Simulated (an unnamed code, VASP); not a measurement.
# SiO2 (Cristobalite) in two plane-wave programs

One calculation is typed for both programs; each brings its own data sets and cutoff. How far apart do they land?

Program: the unnamed code. Level of theory: plane waves, with VASP 6.6.1 beside it; single point at LDA. Results are calculated unless marked as measured.

**1. Starting point**

Symmetry: P2_12_12_1, No. 19, orthorhombic system. The conventional cell has a = 7.090 Å, b = 7.220 Å, c = 7.300 Å, α = 90.00°, β = 90.00°, γ = 90.00°. Si has 4 O at 1.58 to 1.66 Å nearest. Nearest to Si lie 4 O at 1.55 to 1.70 Å. Nearest to O lie 2 Si at 1.57 to 1.61 Å. Nearest to O lie 2 Si at 1.58 to 1.61 Å. Nearest to O lie 2 Si at 1.55 to 1.66 Å. Nearest to O lie 2 Si at 1.58 to 1.70 Å. Farther neighbours and most contacts between anions are not listed.

**2. VASP: single point, LDA**

A single point gives forces, pressure and levels at one fixed geometry, so differences don't come from the geometry; what else differs is listed under the comparison.

Lines of VASP's logs that name or quote its potential files are left out.

File INCAR:

```
SYSTEM = SiO2
PREC = Accurate
ENCUT = 520
EDIFF = 1E-07
NELM = 100
ISMEAR = 0
SIGMA = 0.01
LREAL = Auto
ALGO = Fast
GGA = CA
NBANDS = 88
LORBIT = 11
LWAVE = .FALSE.
LCHARG = .FALSE.
KPAR = 2
NCORE = 4
```

File POSCAR:

```
SiO2
1.0
    7.0900000000      0.0000000000      0.0000000000
    0.0000000000      7.2200000000      0.0000000000
    0.0000000000      0.0000000000      7.3000000000
Si O
8 16
Direct
    0.2280000000      0.7590000000      0.2660000000
    0.2720000000      0.2410000000      0.7660000000
    0.7720000000      0.2590000000      0.2340000000
    0.7280000000      0.7410000000      0.7340000000
    0.9750000000      0.0270000000      0.5320000000
    0.5250000000      0.9730000000      0.0320000000
    0.0250000000      0.5270000000      0.9680000000
    0.4750000000      0.4730000000      0.4680000000
    0.1900000000      0.4200000000      0.8710000000
    0.3100000000      0.5800000000      0.3710000000
    0.8100000000      0.9200000000      0.6290000000
    0.6900000000      0.0800000000      0.1290000000
    0.6040000000      0.8150000000      0.9040000000
    0.8960000000      0.1850000000      0.4040000000
    0.3960000000      0.3150000000      0.5960000000
    0.1040000000      0.6850000000      0.0960000000
    0.5930000000      0.3850000000      0.3110000000
    0.9070000000      0.6150000000      0.8110000000
    0.4070000000      0.8850000000      0.1890000000
    0.0930000000      0.1150000000      0.6890000000
    0.1010000000      0.8750000000      0.4020000000
    0.3990000000      0.1250000000      0.9020000000
    0.8990000000      0.3750000000      0.0980000000
    0.6010000000      0.6250000000      0.5980000000
```

File KPOINTS:

```
Automatic mesh
0
Gamma
3 3 3
0 0 0
```

PAW data sets: Si and O (PBE family, release 64).

On the command line:

```sh
mpirun -np 8 vasp_std
```

Numbers of over 12 decimals in the logs are rounded to 6 here.

The log of the run:

```text
[banner, memory and clock lines left out]
running    8 mpi-ranks, on    1 nodes
 distrk:  each k-point on    4 cores,    2 groups
 distr:  one band on    4 cores,    1 groups

 POSCAR found type information on POSCAR SiO
 POSCAR found :  2 types and      24 ions
|                                                                             |
|               ----> ADVICE to this user running VASP <----                  |
|                                                                             |
|     You enforced a specific xc type in the INCAR file but a different       |
|     [... a line on the potential file left out ...]
|     I HOPE YOU KNOW WHAT YOU ARE DOING!                                     |
|                                                                             |

 LDA part: xc-table for (Slater(with rela. corr.)+CA(PZ))
 , standard interpolation
 POSCAR, INCAR and KPOINTS ok, starting setup
 FFT: planning ... GRIDC
 FFT: planning ... GRID_SOFT
 FFT: planning ... GRID
 WAVECAR not read
 entering main loop
       N       E                     dE             d eps       ncg     rms          rms(c)
DAV:   1     0.851545778480E+03    0.85155E+03   -0.64501E+04  1416   0.132E+03
DAV:   2    -0.152567906552E+03   -0.10041E+04   -0.96998E+03  1768   0.314E+02
DAV:   3    -0.230633237014E+03   -0.78065E+02   -0.77605E+02  1720   0.925E+01
DAV:   4    -0.231824903842E+03   -0.11917E+01   -0.11886E+01  1752   0.125E+01
DAV:   5    -0.231848913523E+03   -0.24010E-01   -0.23987E-01  1720   0.168E+00    0.394E+01
RMM:   6    -0.205959492878E+03    0.25889E+02   -0.89661E+01  1550   0.283E+01    0.166E+01
RMM:   7    -0.205959571357E+03   -0.78479E-04   -0.97481E+00  1783   0.843E+00    0.757E+00
RMM:   8    -0.205704514432E+03    0.25506E+00   -0.10011E+00  1790   0.379E+00    0.158E+00
RMM:   9    -0.205719113563E+03   -0.14599E-01   -0.25383E-01  1799   0.175E+00    0.552E-01
RMM:  10    -0.205729133772E+03   -0.10020E-01   -0.11177E-01  1780   0.949E-01    0.421E-01
RMM:  11    -0.205728094812E+03    0.10390E-02   -0.20027E-02  1769   0.462E-01    0.437E-02
RMM:  12    -0.205728700820E+03   -0.60601E-03   -0.58442E-03  1855   0.215E-01    0.729E-02
RMM:  13    -0.205728786495E+03   -0.85675E-04   -0.95252E-04  1926   0.834E-02    0.424E-02
RMM:  14    -0.205728758748E+03    0.27747E-04   -0.15906E-04  1792   0.401E-02    0.173E-02
RMM:  15    -0.205728761474E+03   -0.27255E-05   -0.26474E-05  1846   0.163E-02    0.986E-03
RMM:  16    -0.205728761723E+03   -0.24916E-06   -0.18517E-05  1792   0.125E-02    0.708E-03
RMM:  17    -0.205728761811E+03   -0.88548E-07   -0.19638E-06  1795   0.462E-03    0.381E-03
RMM:  18    -0.205728761844E+03   -0.32534E-07   -0.72411E-07  1648   0.256E-03
   1 F= -.20572876E+03 E0= -.20572876E+03  d E =-.152501E-83
```

From OUTCAR (step 2):

```text
ion  position               nearest neighbor table
   1  0.228  0.759  0.266-  21 1.58  10 1.61  16 1.61  19 1.66   8 3.08   7 3.10   6 3.12
   2  0.272  0.241  0.766-  22 1.58   9 1.61  15 1.61  20 1.66   7 3.08   8 3.10   5 3.12
   3  0.772  0.259  0.234-  23 1.58  12 1.61  14 1.61  17 1.66   6 3.08   5 3.10   8 3.12
   4  0.728  0.741  0.734-  24 1.58  11 1.61  13 1.61  18 1.66   5 3.08   6 3.10   7 3.12
   5  0.975  0.027  0.532-  20 1.55  11 1.57  14 1.58  21 1.70   4 3.08   3 3.10   2 3.12
   6  0.525  0.973  0.032-  19 1.55  12 1.57  13 1.58  22 1.70   3 3.08   4 3.10   1 3.12
   7  0.025  0.527  0.968-  18 1.55   9 1.57  16 1.58  23 1.70   2 3.08   1 3.10   4 3.12
   8  0.475  0.473  0.468-  17 1.55  10 1.57  15 1.58  24 1.70   1 3.08   2 3.10   3 3.12
   9  0.190  0.420  0.871-   7 1.57   2 1.61
  10  0.310  0.580  0.371-   8 1.57   1 1.61
  11  0.810  0.920  0.629-   5 1.57   4 1.61
  12  0.690  0.080  0.129-   6 1.57   3 1.61
  13  0.604  0.815  0.904-   6 1.58   4 1.61
  14  0.896  0.185  0.404-   5 1.58   3 1.61
  15  0.396  0.315  0.596-   8 1.58   2 1.61
  16  0.104  0.685  0.096-   7 1.58   1 1.61
  17  0.593  0.385  0.311-   8 1.55   3 1.66
  18  0.907  0.615  0.811-   7 1.55   4 1.66
  19  0.407  0.885  0.189-   6 1.55   1 1.66
  20  0.093  0.115  0.689-   5 1.55   2 1.66
  21  0.101  0.875  0.402-   1 1.58   5 1.70
  22  0.399  0.125  0.902-   2 1.58   6 1.70
  23  0.899  0.375  0.098-   3 1.58   7 1.70
  24  0.601  0.625  0.598-   4 1.58   8 1.70

  LATTYP: Found a simple orthorhombic cell.
 ALAT       =     7.0900000000
 B/A-ratio  =     1.0183356841
 C/A-ratio  =     1.0296191819

 Subroutine GETGRP returns: Found  4 space group operations
 (whereof  1 operations were pure point group operations)

The static configuration has the point symmetry C_1 .
 The point group associated with its full space group is D_2 .

 Found      8 irreducible k-points:

   k-points           NKPTS =      8   k-points in BZ     NKDIM =      8   number of bands    NBANDS=     88

   dimension x,y,z NGX =    54 NGY =   54 NGZ =   54
   dimension x,y,z NGXF=   108 NGYF=  108 NGZF=  108

   ENCUT  =  520.0 eV  38.22 Ry    6.18 a.u.  13.18 13.42 13.57*2*pi/ulx,y,z

   NELECT =     128.0000    total number of electrons

 k-points in reciprocal lattice and weights: Automatic mesh
   0.00000000  0.00000000  0.00000000       0.037
   0.33333333  0.00000000  0.00000000       0.074
   0.00000000  0.33333333  0.00000000       0.074
   0.33333333  0.33333333  0.00000000       0.148
   0.00000000  0.00000000  0.33333333       0.074
   0.33333333  0.00000000  0.33333333       0.148
   0.00000000  0.33333333  0.33333333       0.148
   0.33333333  0.33333333  0.33333333       0.296

 average (electrostatic) potential at core
       1 -87.8079       2 -87.8079       3 -87.8079       4 -87.8079       5 -87.6660
       6 -87.6660       7 -87.6660       8 -87.6660       9 -73.9594      10 -73.9594
      11 -73.9594      12 -73.9594      13 -74.0269      14 -74.0269      15 -74.0269
      16 -74.0269      17 -73.9668      18 -73.9668      19 -73.9668      20 -73.9668
      21 -73.7568      22 -73.7568      23 -73.7568      24 -73.7568

 E-fermi :  -0.6476

 k-point     1 :       0.0000    0.0000    0.0000
  band No.  band energies     occupation
    ...
     60      -1.2301      2.00000
     61      -1.2033      2.00000
     62      -0.8670      2.00000
     63      -0.7979      2.00000
     64      -0.7834      2.00000
     65       4.6400      0.00000
     66       7.5018      0.00000
     67       7.5090      0.00000
     68       7.5470      0.00000
     69       7.6847      0.00000
    ...

 k-point     2 :       0.3333    0.0000    0.0000
  band No.  band energies     occupation
    ...
     60      -1.3003      2.00000
     61      -1.2429      2.00000
     62      -1.0250      2.00000
     63      -0.9579      2.00000
     64      -0.9451      2.00000
     65       5.1772      0.00000
     66       6.4396      0.00000
     67       7.7491      0.00000
     68       7.8102      0.00000
     69       7.8993      0.00000
    ...

 k-point     3 :       0.0000    0.3333    0.0000
  band No.  band energies     occupation
    ...
     60      -1.2790      2.00000
     61      -1.1847      2.00000
     62      -1.0245      2.00000
     63      -0.9703      2.00000
     64      -0.9389      2.00000
     65       5.1662      0.00000
     66       6.4136      0.00000
     67       7.7452      0.00000
     68       7.8073      0.00000
     69       7.8933      0.00000
    ...

  Total        3.2300238     -0.2504028      4.6037480      0.0000000      0.0000000      0.0000000
  in kB       13.8487319     -1.0736025     19.7385767      0.0000000      0.0000000      0.0000000
  external PRESSURE =      10.8379021 kB  Pullay stress =       0.0000000 kB

  energy-cutoff  :      520.00
  volume of cell :      373.69
      direct lattice vectors                 reciprocal lattice vectors
     7.090000000  0.000000000  0.000000000     0.141043724  0.000000000  0.000000000
     0.000000000  7.220000000  0.000000000     0.000000000  0.138504155  0.000000000
     0.000000000  0.000000000  7.300000000     0.000000000  0.000000000  0.136986301

 POSITION                                       TOTAL-FORCE (eV/Angst)
 -----------------------------------------------------------------------------------
      1.61652      5.47998      1.94180         0.926602      0.278356     -0.473707
      1.92848      1.74002      5.59180        -0.926602     -0.278356     -0.473707
      5.47348      1.86998      1.70820        -0.926602      0.278356      0.473707
      5.16152      5.35002      5.35820         0.926602     -0.278356      0.473707
      6.91275      0.19494      3.88360         1.229155     -2.036770     -2.202695
      3.72225      7.02506      0.23360        -1.229155      2.036770     -2.202695
      0.17725      3.80494      7.06640        -1.229155     -2.036770      2.202695
      3.36775      3.41506      3.41640         1.229155      2.036770      2.202695
      1.34710      3.03240      6.35830         1.061100     -0.925483     -0.362236
      2.19790      4.18760      2.70830        -1.061100      0.925483     -0.362236
      5.74290      6.64240      4.59170        -1.061100     -0.925483      0.362236
      4.89210      0.57760      0.94170         1.061100      0.925483      0.362236
      4.28236      5.88430      6.59920         0.419492     -0.897035     -0.710199
      6.35264      1.33570      2.94920        -0.419492      0.897035     -0.710199
      2.80764      2.27430      4.35080        -0.419492     -0.897035      0.710199
      0.73736      4.94570      0.70080         0.419492      0.897035      0.710199
      4.20437      2.77970      2.27030         2.511045     -1.461520     -1.753250
      6.43063      4.44030      5.92030        -2.511045      1.461520     -1.753250
      2.88563      6.38970      1.37970        -2.511045     -1.461520      1.753250
      0.65937      0.83030      5.02970         2.511045      1.461520      1.753250
      0.71609      6.31750      2.93460        -1.247322      1.727147      1.454631
      2.82891      0.90250      6.58460         1.247322     -1.727147      1.454631
      6.37391      2.70750      0.71540         1.247322      1.727147     -1.454631
      4.26109      4.51250      4.36540        -1.247322     -1.727147     -1.454631
 -----------------------------------------------------------------------------------
    total drift:                                0.000000      0.000000      0.000000

  FREE ENERGIE OF THE ION-ELECTRON SYSTEM (eV)
  ---------------------------------------------------
  free  energy   TOTEN  =      -205.7287618438 eV

  energy  without entropy=     -205.7287618438  energy(sigma->0) =     -205.72876184

 total charge
# of ion       s       p       d       tot
------------------------------------------
    1        0.639   1.003   0.000   1.642
    2        0.639   1.003   0.000   1.642
    3        0.639   1.003   0.000   1.642
    4        0.639   1.003   0.000   1.642
    5        0.652   1.043   0.000   1.695
    6        0.652   1.043   0.000   1.695
    7        0.652   1.043   0.000   1.695
    8        0.652   1.043   0.000   1.695
    9        1.539   3.714   0.000   5.254
   10        1.539   3.714   0.000   5.254
   11        1.539   3.714   0.000   5.254
   12        1.539   3.714   0.000   5.254
   13        1.538   3.710   0.000   5.247
   14        1.538   3.710   0.000   5.247
   15        1.538   3.710   0.000   5.247
   16        1.538   3.710   0.000   5.247
   17        1.538   3.695   0.000   5.233
   18        1.538   3.695   0.000   5.233
   19        1.538   3.695   0.000   5.233
   20        1.538   3.695   0.000   5.233
   21        1.527   3.667   0.000   5.193
   22        1.527   3.667   0.000   5.193
   23        1.527   3.667   0.000   5.193
   24        1.527   3.667   0.000   5.193
--------------------------------------------------
tot         29.732  67.328   0.000  97.059

[... 3 further parts left out ...]
```

The run ends at a pressure of 1.08 GPa, with forces up to 3.4 eV/Å.

(Part 1 of 2 ends here.)

[Lines on the potential files, build, host, timing and source positions are cut from VASP's logs without a mark.]

[Logs are printed without paths, hosts, clocks, repeated set-up lines and the standing remarks that a program may print on its own settings, such as how far it seeks lower states.]

[Hosts, paths, dates, database ids (printed as entryN), source tags and the programs' standing remarks are cut or masked in the printed files.]
